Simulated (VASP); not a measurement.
# TiSi2 (Zhiqinite): accuracy against cost in the speed settings, part 2 of 3

A convergence test on TiSi2 (Zhiqinite): the speed settings. The series runs use PBEsol. The start is a cell from a database of measured crystal structures.

VASP 6.6.1; PBEsol; plane waves and PAW (Ti_sv, Si).

Still holding for the runs below: The k-mesh is coarse for a metal.

So far. Step 4 (Speed settings: KPAR = 1, NCORE = 8): Against the first of the series the energy stays within 0.01 meV an atom; the pressure moves by -0.02 GPa, after 14 cycles in 7 s.

The database entry behind the starting cell is an old determination (1939), so it need not match the best structure at ambient conditions.

### Step 5. Speed settings: KPAR = 2, NCORE = 1

The input, INCAR:

```
SYSTEM = TiSi2
PREC = Accurate
ENCUT = 400
EDIFF = 1E-06
NELM = 100
ISMEAR = -1
SIGMA = 0.05
LREAL = .FALSE.
ALGO = Normal
GGA = PS
NBANDS = 26
LASPH = .TRUE.
LORBIT = 11
LWAVE = .FALSE.
LCHARG = .FALSE.
KPAR = 2
NCORE = 1
ISIF = 2
```

The input, POSCAR:

```
TiSi2
1.0
    0.0000000000      4.1180000000      4.2615000000
    2.3865000000      0.0000000000      4.2615000000
    2.3865000000      4.1180000000      0.0000000000
Ti Si
2 4
Direct
    0.7500000000      0.7500000000      0.7500000000
    0.5000000000      0.5000000000      0.5000000000
    0.0830000000      0.4170000000      0.0830000000
    0.4170000000      0.0830000000      0.4170000000
    0.1670000000      0.8330000000      0.1670000000
    0.8330000000      0.1670000000      0.8330000000
```

The input, KPOINTS:

```
Automatic mesh
0
Gamma
6 6 6
0 0 0
```

The projector-augmented-wave data sets are Ti_sv and Si (PBE family, release 64).

Started as:

```bash
$ mpirun -np 8 vasp_std
```

Output:

```text
[banner, memory and clock lines left out]
running    8 mpi-ranks, on    1 nodes
[...]
[... a notice as in an earlier step ...]

 [... a notice as in an earlier step ...]

 LDA part: xc-table for (Slater+PW92), standard interpolation
 [... a notice as in an earlier step ...]

 POSCAR, INCAR and KPOINTS ok, starting setup
[...]
entering main loop
       N       E                     dE             d eps       ncg     rms          rms(c)
DAV:   1     0.344269261148E+03    0.34427E+03   -0.16274E+04  2576   0.127E+03
DAV:   2    -0.400969909362E+01   -0.34828E+03   -0.33966E+03  2616   0.394E+02
[... 1 cycle as in an earlier step ...]
DAV:   4    -0.471986628256E+02   -0.29173E+01   -0.29040E+01  3512   0.278E+01
DAV:   5    -0.473853707144E+02   -0.18671E+00   -0.18665E+00  4040   0.618E+00    0.193E+01
DAV:   6    -0.443278009015E+02    0.30576E+01   -0.33800E+01  3648   0.419E+01    0.685E+00
DAV:   7    -0.437867877154E+02    0.54101E+00   -0.63265E+00  3488   0.185E+01    0.529E+00
DAV:   8    -0.437029640728E+02    0.83824E-01   -0.77987E-01  3496   0.682E+00    0.116E+00
DAV:   9    -0.436922544537E+02    0.10710E-01   -0.12640E-01  3568   0.299E+00    0.499E-01
[... 1 cycle as in an earlier step ...]
DAV:  11    -0.436927015261E+02    0.10613E-03   -0.40338E-03  3752   0.465E-01    0.137E-01
DAV:  12    -0.436926066980E+02    0.94828E-04   -0.90930E-04  3528   0.239E-01    0.137E-02
DAV:  13    -0.436926057681E+02    0.92986E-06   -0.27362E-05  3372   0.466E-02    0.138E-02
DAV:  14    -0.436926053299E+02    0.43821E-06   -0.16542E-06  2792   0.107E-02
   1 F= -.43692605E+02 E0= -.43685410E+02  d E =-.143915E-01
```

It took 6.8 s on 8 MPI ranks of Intel Xeon 6975P-C (Granite Rapids), shared host; peak memory 1.2 GiB.

Parts of OUTCAR (step 5):

```text
  Total       -0.5255959     -0.9462848     -1.4411045      0.0000000      0.0000000      0.0000000
  in kB      -10.0536152    -18.1005671    -27.5654947      0.0000000      0.0000000      0.0000000
  external PRESSURE =     -18.5732257 kB  Pullay stress =       0.0000000 kB

 POSITION                                       TOTAL-FORCE (eV/Angst)
 -----------------------------------------------------------------------------------
      3.57975      6.17700      6.39225        -0.000000     -0.000000     -0.000000
      2.38650      4.11800      4.26150         0.000000      0.000000      0.000000
      1.19325      0.68359      2.13075         0.000000      0.139947      0.000000
      1.19325      3.43441      2.13075         0.000000     -0.139947      0.000000
      2.38650      1.37541      4.26150        -0.000000     -0.139947     -0.000000
      2.38650      6.86059      4.26150        -0.000000      0.139947     -0.000000
 -----------------------------------------------------------------------------------
    total drift:                               -0.000000     -0.000000      0.000000

  FREE ENERGIE OF THE ION-ELECTRON SYSTEM (eV)
  ---------------------------------------------------
  free  energy   TOTEN  =       -43.6926053299 eV

  energy  without entropy=      -43.6782137823  energy(sigma->0) =      -43.68540956

[... 2 parts as in an earlier step ...]

[... 1 further part left out ...]
[key lines of the parts left out:]
E-fermi :  10.1973
```

Against the first of the series the energy stays within 0.01 meV an atom and the pressure within 0.01 GPa, after 14 cycles in 6.8 s.

### Step 6. Speed settings: KPAR = 2, NCORE = 4

Changes to INCAR since step 5:

```diff
@@ -16,3 +16,3 @@
 KPAR = 2
-NCORE = 1
+NCORE = 4
 ISIF = 2
```

POSCAR is that of step 5.

KPOINTS is that of step 5.

Started as:

```bash
$ mpirun -np 8 vasp_std
```

Output:

```text
[banner, memory and clock lines left out]
running    8 mpi-ranks, on    1 nodes
[...]
[... a notice as in an earlier step ...]

 LDA part: xc-table for (Slater+PW92), standard interpolation
 POSCAR, INCAR and KPOINTS ok, starting setup
[...]
entering main loop
       N       E                     dE             d eps       ncg     rms          rms(c)
[... 1 cycle as in an earlier step ...]
DAV:   2    -0.260451325774E+01   -0.34408E+03   -0.33817E+03  2404   0.416E+02
DAV:   3    -0.443230816072E+02   -0.41719E+02   -0.40927E+02  4222   0.121E+02
DAV:   4    -0.472073374364E+02   -0.28843E+01   -0.28758E+01  3216   0.296E+01
[... 1 cycle as in an earlier step ...]
DAV:   6    -0.443044635373E+02    0.30809E+01   -0.37977E+01  3448   0.451E+01    0.677E+00
DAV:   7    -0.437791061670E+02    0.52536E+00   -0.71236E+00  3230   0.194E+01    0.515E+00
DAV:   8    -0.436994105612E+02    0.79696E-01   -0.74967E-01  3276   0.679E+00    0.100E+00
DAV:   9    -0.436923175571E+02    0.70930E-02   -0.11615E-01  3442   0.287E+00    0.493E-01
DAV:  10    -0.436926867512E+02   -0.36919E-03   -0.38161E-03  3062   0.495E-01    0.177E-01
DAV:  11    -0.436926476586E+02    0.39093E-04   -0.25629E-03  3834   0.373E-01    0.113E-01
DAV:  12    -0.436926092943E+02    0.38364E-04   -0.66854E-04  3430   0.201E-01    0.157E-02
DAV:  13    -0.436926058319E+02    0.34625E-05   -0.45569E-05  3308   0.594E-02    0.135E-02
DAV:  14    -0.436926051322E+02    0.69969E-06   -0.25468E-06  2516   0.130E-02
   1 F= -.43692605E+02 E0= -.43685409E+02  d E =-.143915E-01
```

The job ended after 6.2 s (8 MPI ranks; peak memory 1.1 GiB).

OUTCAR, selected parts (step 6):

```text
  Total       -0.5312256     -0.9529316     -1.4477322      0.0000000      0.0000000      0.0000000
  in kB      -10.1613016    -18.2277067    -27.6922694      0.0000000      0.0000000      0.0000000
  external PRESSURE =     -18.6937592 kB  Pullay stress =       0.0000000 kB

 POSITION                                       TOTAL-FORCE (eV/Angst)
 -----------------------------------------------------------------------------------
      3.57975      6.17700      6.39225         0.000000      0.000000      0.000000
      2.38650      4.11800      4.26150        -0.000000     -0.000000     -0.000000
      1.19325      0.68359      2.13075        -0.000000      0.140007      0.000000
      1.19325      3.43441      2.13075        -0.000000     -0.140007      0.000000
      2.38650      1.37541      4.26150         0.000000     -0.140007      0.000000
      2.38650      6.86059      4.26150         0.000000      0.140007      0.000000
 -----------------------------------------------------------------------------------
    total drift:                               -0.000000     -0.000000      0.000000

  FREE ENERGIE OF THE ION-ELECTRON SYSTEM (eV)
  ---------------------------------------------------
  free  energy   TOTEN  =       -43.6926051322 eV

  energy  without entropy=      -43.6782136271  energy(sigma->0) =      -43.68540938

[... 2 parts as in an earlier step ...]

[... 1 further part left out ...]
[key lines of the parts left out:]
E-fermi :  10.1974
```

Against the first of the series the energy stays within 0.01 meV an atom; the pressure moves by -0.02 GPa, after 14 cycles in 6.2 s.

### Step 7. Speed settings: KPAR = 8, NCORE = 1

Changes to INCAR since step 6:

```diff
@@ -15,4 +15,4 @@
 LCHARG = .FALSE.
-KPAR = 2
-NCORE = 4
+KPAR = 8
+NCORE = 1
 ISIF = 2
```

POSCAR is that of step 6.

KPOINTS is that of step 6.

Started as:

```bash
$ mpirun -np 8 vasp_std
```

Output:

```text
[banner, memory and clock lines left out]
running    8 mpi-ranks, on    1 nodes
[...]
[... a notice as in an earlier step ...]

 [... a notice as in an earlier step ...]

 LDA part: xc-table for (Slater+PW92), standard interpolation
 POSCAR, INCAR and KPOINTS ok, starting setup
[...]
entering main loop
       N       E                     dE             d eps       ncg     rms          rms(c)
DAV:   1     0.341477771707E+03    0.34148E+03   -0.16557E+04  2392   0.137E+03
DAV:   2    -0.260451325722E+01   -0.34408E+03   -0.33817E+03  2404   0.416E+02
DAV:   3    -0.443230816074E+02   -0.41719E+02   -0.40927E+02  4222   0.121E+02
DAV:   4    -0.472073374375E+02   -0.28843E+01   -0.28758E+01  3216   0.296E+01
DAV:   5    -0.473853573197E+02   -0.17802E+00   -0.17798E+00  3800   0.639E+00    0.193E+01
DAV:   6    -0.443044635370E+02    0.30809E+01   -0.37977E+01  3448   0.451E+01    0.677E+00
DAV:   7    -0.437791061660E+02    0.52536E+00   -0.71236E+00  3230   0.194E+01    0.515E+00
DAV:   8    -0.436994105601E+02    0.79696E-01   -0.74967E-01  3276   0.679E+00    0.100E+00
[... 1 cycle as in an earlier step ...]
DAV:  10    -0.436926867504E+02   -0.36919E-03   -0.38161E-03  3062   0.495E-01    0.177E-01
DAV:  11    -0.436926476590E+02    0.39091E-04   -0.25629E-03  3834   0.373E-01    0.113E-01
DAV:  12    -0.436926092941E+02    0.38365E-04   -0.66854E-04  3430   0.201E-01    0.157E-02
DAV:  13    -0.436926058328E+02    0.34613E-05   -0.45569E-05  3308   0.594E-02    0.135E-02
DAV:  14    -0.436926051324E+02    0.70040E-06   -0.25468E-06  2516   0.130E-02
   1 F= -.43692605E+02 E0= -.43685409E+02  d E =-.143915E-01
```

Elapsed: 7.8 s, on 8 MPI ranks; peak memory 1.8 GiB; 57 s of CPU time.

From OUTCAR (step 7):

```text
  Total       -0.5312256     -0.9529316     -1.4477322      0.0000000      0.0000000      0.0000000
  in kB      -10.1613016    -18.2277066    -27.6922686      0.0000000      0.0000000      0.0000000
  external PRESSURE =     -18.6937589 kB  Pullay stress =       0.0000000 kB

 POSITION                                       TOTAL-FORCE (eV/Angst)
 -----------------------------------------------------------------------------------
      3.57975      6.17700      6.39225         0.000000     -0.000000      0.000000
      2.38650      4.11800      4.26150        -0.000000     -0.000000     -0.000000
      1.19325      0.68359      2.13075         0.000000      0.140007     -0.000000
      1.19325      3.43441      2.13075         0.000000     -0.140007     -0.000000
      2.38650      1.37541      4.26150         0.000000     -0.140007      0.000000
      2.38650      6.86059      4.26150         0.000000      0.140007      0.000000
 -----------------------------------------------------------------------------------
    total drift:                               -0.000000     -0.000000      0.000000

  FREE ENERGIE OF THE ION-ELECTRON SYSTEM (eV)
  ---------------------------------------------------
  free  energy   TOTEN  =       -43.6926051324 eV

  energy  without entropy=      -43.6782136274  energy(sigma->0) =      -43.68540938

[... 2 parts as in an earlier step ...]

[... 1 further part left out ...]
[key lines of the parts left out:]
E-fermi :  10.1974
```

Against the first of the series the energy stays within 0.01 meV an atom; the pressure moves by -0.02 GPa, after 14 cycles in 7.8 s.

### Step 8. Speed settings: LREAL = Auto

Changes to INCAR since step 7:

```diff
@@ -7,3 +7,3 @@
 SIGMA = 0.05
-LREAL = .FALSE.
+LREAL = Auto
 ALGO = Normal
@@ -16,3 +16,2 @@
 KPAR = 8
-NCORE = 1
 ISIF = 2
```

POSCAR is that of step 7.

KPOINTS is that of step 7.

Started as:

```bash
$ mpirun -np 8 vasp_std
```

Output:

```text
[banner, memory and clock lines left out]
running    8 mpi-ranks, on    1 nodes
[...]
[... a notice as in an earlier step ...]

|                                                                             |
|               ----> ADVICE to this user running VASP <----                  |
|                                                                             |
|     You have a (more or less) 'small supercell' and for smaller cells       |
|     it is recommended to use the reciprocal-space projection scheme!        |
|     The real-space optimization is not efficient for small cells and it     |
|     is also less accurate ...                                               |
|     Therefore, set LREAL=.FALSE. in the INCAR file.                         |
|                                                                             |

 [... a notice as in an earlier step ...]

 LDA part: xc-table for (Slater+PW92), standard interpolation
 POSCAR, INCAR and KPOINTS ok, starting setup
[...]
entering main loop
       N       E                     dE             d eps       ncg     rms          rms(c)
DAV:   1     0.341474785349E+03    0.34147E+03   -0.16557E+04  2392   0.137E+03
DAV:   2    -0.260688085591E+01   -0.34408E+03   -0.33817E+03  2404   0.416E+02
DAV:   3    -0.443247586918E+02   -0.41718E+02   -0.40926E+02  4222   0.121E+02
DAV:   4    -0.472089475039E+02   -0.28842E+01   -0.28758E+01  3216   0.296E+01
[...]
DAV:  12    -0.436939899851E+02    0.38373E-04   -0.66753E-04  3430   0.201E-01    0.157E-02
DAV:  13    -0.436939865426E+02    0.34425E-05   -0.45233E-05  3308   0.593E-02    0.135E-02
DAV:  14    -0.436939858451E+02    0.69742E-06   -0.25306E-06  2524   0.129E-02
   1 F= -.43693986E+02 E0= -.43686790E+02  d E =-.143918E-01
```

The job ended after 13 s (8 MPI ranks; peak memory 1.8 GiB).

OUTCAR, selected parts (step 8):

```text
  Total       -0.5298778     -0.9551362     -1.4436231      0.0000000      0.0000000      0.0000000
  in kB      -10.1355208    -18.2698770    -27.6136703      0.0000000      0.0000000      0.0000000
  external PRESSURE =     -18.6730227 kB  Pullay stress =       0.0000000 kB

 POSITION                                       TOTAL-FORCE (eV/Angst)
 -----------------------------------------------------------------------------------
      3.57975      6.17700      6.39225        -0.000000     -0.000000      0.000000
      2.38650      4.11800      4.26150         0.000000     -0.000000     -0.000000
      1.19325      0.68359      2.13075         0.000000      0.139878     -0.000000
      1.19325      3.43441      2.13075         0.000000     -0.139878     -0.000000
      2.38650      1.37541      4.26150        -0.000000     -0.139878     -0.000000
      2.38650      6.86059      4.26150        -0.000000      0.139878     -0.000000
 -----------------------------------------------------------------------------------
    total drift:                               -0.000000     -0.000000      0.000000

  FREE ENERGIE OF THE ION-ELECTRON SYSTEM (eV)
  ---------------------------------------------------
  free  energy   TOTEN  =       -43.6939858451 eV

  energy  without entropy=      -43.6795940043  energy(sigma->0) =      -43.68678992

[... 2 parts as in an earlier step ...]

[... 1 further part left out ...]
[key lines of the parts left out:]
E-fermi :  10.1974
```

Against the first of the series the energy moves by -0.23 meV an atom and the pressure by -0.01 GPa, after 14 cycles in 13 s.

### Step 9. Speed settings: NSIM = 1

Changes to INCAR since step 8:

```diff
@@ -7,3 +7,3 @@
 SIGMA = 0.05
-LREAL = Auto
+LREAL = .FALSE.
 ALGO = Normal
@@ -17 +17,2 @@
 ISIF = 2
+NSIM = 1
```

POSCAR is that of step 8.

KPOINTS is that of step 8.

Started as:

```bash
$ mpirun -np 8 vasp_std
```

Output:

```text
[... set-up lines as in an earlier step ...]
 entering main loop
       N       E                     dE             d eps       ncg     rms          rms(c)
DAV:   1     0.420655706149E+03    0.42066E+03   -0.15234E+04  2422   0.137E+03
DAV:   2     0.184588896228E+02   -0.40220E+03   -0.38677E+03  2396   0.457E+02
DAV:   3    -0.403332195482E+02   -0.58792E+02   -0.55932E+02  3236   0.156E+02
DAV:   4    -0.468979661455E+02   -0.65647E+01   -0.65153E+01  3440   0.457E+01
[...]
DAV:  12    -0.436926045092E+02    0.41971E-04   -0.52535E-04  3332   0.172E-01    0.152E-02
DAV:  13    -0.436926049442E+02   -0.43499E-06   -0.10602E-05  2822   0.291E-02    0.841E-03
DAV:  14    -0.436926051661E+02   -0.22194E-06   -0.14446E-06  1804   0.119E-02
   1 F= -.43692605E+02 E0= -.43685409E+02  d E =-.143915E-01
```

It took 6.8 s on 8 MPI ranks; peak memory 1.8 GiB; 50 s of CPU time.

OUTCAR, selected parts (step 9):

```text
  Total       -0.5315264     -0.9519330     -1.4474616      0.0000000      0.0000000      0.0000000
  in kB      -10.1670550    -18.2086057    -27.6870940      0.0000000      0.0000000      0.0000000
  external PRESSURE =     -18.6875849 kB  Pullay stress =       0.0000000 kB

 POSITION                                       TOTAL-FORCE (eV/Angst)
 -----------------------------------------------------------------------------------
      3.57975      6.17700      6.39225        -0.000000      0.000000     -0.000000
      2.38650      4.11800      4.26150         0.000000     -0.000000      0.000000
      1.19325      0.68359      2.13075         0.000000      0.139943     -0.000000
      1.19325      3.43441      2.13075         0.000000     -0.139943     -0.000000
      2.38650      1.37541      4.26150        -0.000000     -0.139943      0.000000
      2.38650      6.86059      4.26150        -0.000000      0.139943      0.000000
 -----------------------------------------------------------------------------------
    total drift:                               -0.000000     -0.000000      0.000000

  FREE ENERGIE OF THE ION-ELECTRON SYSTEM (eV)
  ---------------------------------------------------
  free  energy   TOTEN  =       -43.6926051661 eV

  energy  without entropy=      -43.6782136742  energy(sigma->0) =      -43.68540942

[... 2 parts as in an earlier step ...]

[... 1 further part left out ...]
[key lines of the parts left out:]
E-fermi :  10.1974
```

Against the first of the series the energy stays within 0.01 meV an atom; the pressure moves by -0.01 GPa, after 14 cycles in 6.8 s.

### Step 10. Speed settings: NSIM = 8

Changes to INCAR since step 9:

```diff
@@ -17,2 +17,2 @@
 ISIF = 2
-NSIM = 1
+NSIM = 8
```

POSCAR is that of step 9.

KPOINTS is that of step 9.

Started as:

```bash
$ mpirun -np 8 vasp_std
```

Output:

```text
[... set-up lines as in an earlier step ...]
 entering main loop
       N       E                     dE             d eps       ncg     rms          rms(c)
DAV:   1     0.240087490796E+03    0.24009E+03   -0.17812E+04  2392   0.137E+03
DAV:   2    -0.183115906769E+02   -0.25840E+03   -0.25582E+03  2392   0.355E+02
DAV:   3    -0.465063963435E+02   -0.28195E+02   -0.27933E+02  4744   0.962E+01
DAV:   4    -0.473507350141E+02   -0.84434E+00   -0.84388E+00  2972   0.172E+01
[...]
DAV:  13    -0.436926063900E+02    0.29018E-05   -0.29768E-05  3144   0.476E-02    0.107E-02
DAV:  14    -0.436926052376E+02    0.11524E-05   -0.15509E-06  2272   0.100E-02    0.200E-03
DAV:  15    -0.436926049751E+02    0.26258E-06   -0.34488E-07  1886   0.380E-03
   1 F= -.43692605E+02 E0= -.43685409E+02  d E =-.143913E-01
```

Run time: 9.8 s. Hardware: 8 MPI ranks; peak memory 1.9 GiB.

OUTCAR, selected parts (step 10):

```text
  Total       -0.5410736     -0.9620418     -1.4564265      0.0000000      0.0000000      0.0000000
  in kB      -10.3496734    -18.4019674    -27.8585751      0.0000000      0.0000000      0.0000000
  external PRESSURE =     -18.8700719 kB  Pullay stress =       0.0000000 kB

 POSITION                                       TOTAL-FORCE (eV/Angst)
 -----------------------------------------------------------------------------------
      3.57975      6.17700      6.39225         0.000000      0.000000      0.000000
      2.38650      4.11800      4.26150        -0.000000      0.000000     -0.000000
      1.19325      0.68359      2.13075         0.000000      0.140048      0.000000
      1.19325      3.43441      2.13075         0.000000     -0.140048      0.000000
      2.38650      1.37541      4.26150         0.000000     -0.140048     -0.000000
      2.38650      6.86059      4.26150         0.000000      0.140048     -0.000000
 -----------------------------------------------------------------------------------
    total drift:                               -0.000000     -0.000000      0.000000

  FREE ENERGIE OF THE ION-ELECTRON SYSTEM (eV)
  ---------------------------------------------------
  free  energy   TOTEN  =       -43.6926049751 eV

  energy  without entropy=      -43.6782136940  energy(sigma->0) =      -43.68540933

[... 2 parts as in an earlier step ...]

[... 1 further part left out ...]
[key lines of the parts left out:]
E-fermi :  10.1976
```

Against the first of the series the energy stays within 0.01 meV an atom; the pressure moves by -0.03 GPa, after 15 cycles in 9.8 s.

[end of part 2 of 3]

[Lines on the potential files, build, host, timing and source positions are cut from VASP's logs without a mark.]

[Logs are printed without paths, hosts, clocks, repeated set-up lines and the standing remarks that a program may print on its own settings, such as how far it seeks lower states.]

[Hosts, paths, dates, database ids (printed as entryN), source tags and the programs' standing remarks are cut or masked in the printed files.]

[A measured line is paired with the nearest computed mode of its activity, which favours agreement.]

[In band tables of VASP the shares of atoms and orbitals are scaled to a sum of 1 inside the atoms' spheres.]
